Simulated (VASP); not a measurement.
SrHI: equation of state with LDA

The system is SrHI.

```
I Sr H
1.0
     4.27133    0.00000    0.00000
     0.00000    4.27133    0.00000
     0.00000    0.00000    7.72535
I Sr H
2 2 2
Cartesian
  2.1357 0.0000 2.6248
  0.0000 2.1357 5.1006
  2.1357 0.0000 6.4756
  0.0000 2.1357 1.2498
  2.1357 2.1357 0.0000
  0.0000 0.0000 0.0000
```

```yaml
Program: VASP 6.6.1
Task: equation of state
Functional: LDA
Potentials_or_basis: VASP PAW LDA potentials, release 64 (I, Sr_sv, H)
Cutoff: 520 eV
k_mesh: 6 × 6 × 4
Occupations: gaussian, width 0.02 eV
Spin: no spin polarisation
Ladder: gaps
Further_INCAR_settings: ALGO = Fast; EDIFF = 1e-07
```

| Quantity | Value |
| --- | --- |
| Equilibrium volume | 23.50 Å³/atom |
| Bulk modulus at fixed shape and positions | 38 GPa |
| Pressure derivative of the bulk modulus | 4.4 (rough: it moves with the points fitted) |

Energy against volume, from the lowest point:
```
volume (Å³/atom)  energy (meV/atom)
          22.551               4.88
          23.021               1.20
          23.491               0.00
          23.960               1.06
          24.430               4.12
```


Caveat: the cell was scaled at fixed shape and fractional positions, which overstates the stiffness of a crystal with free parameters, most of all of layers and chains. The run has no spin-orbit coupling, so splittings on I are missing.

Timing: the LDA equation of state behind this (6 atoms in its input) took 5.6 min on 2 MPI ranks of Intel Xeon Platinum 8488C (Sapphire Rapids). The command was `mpirun -np 2 vasp_std > vasp.out`. The host was shared, so the time is rough.
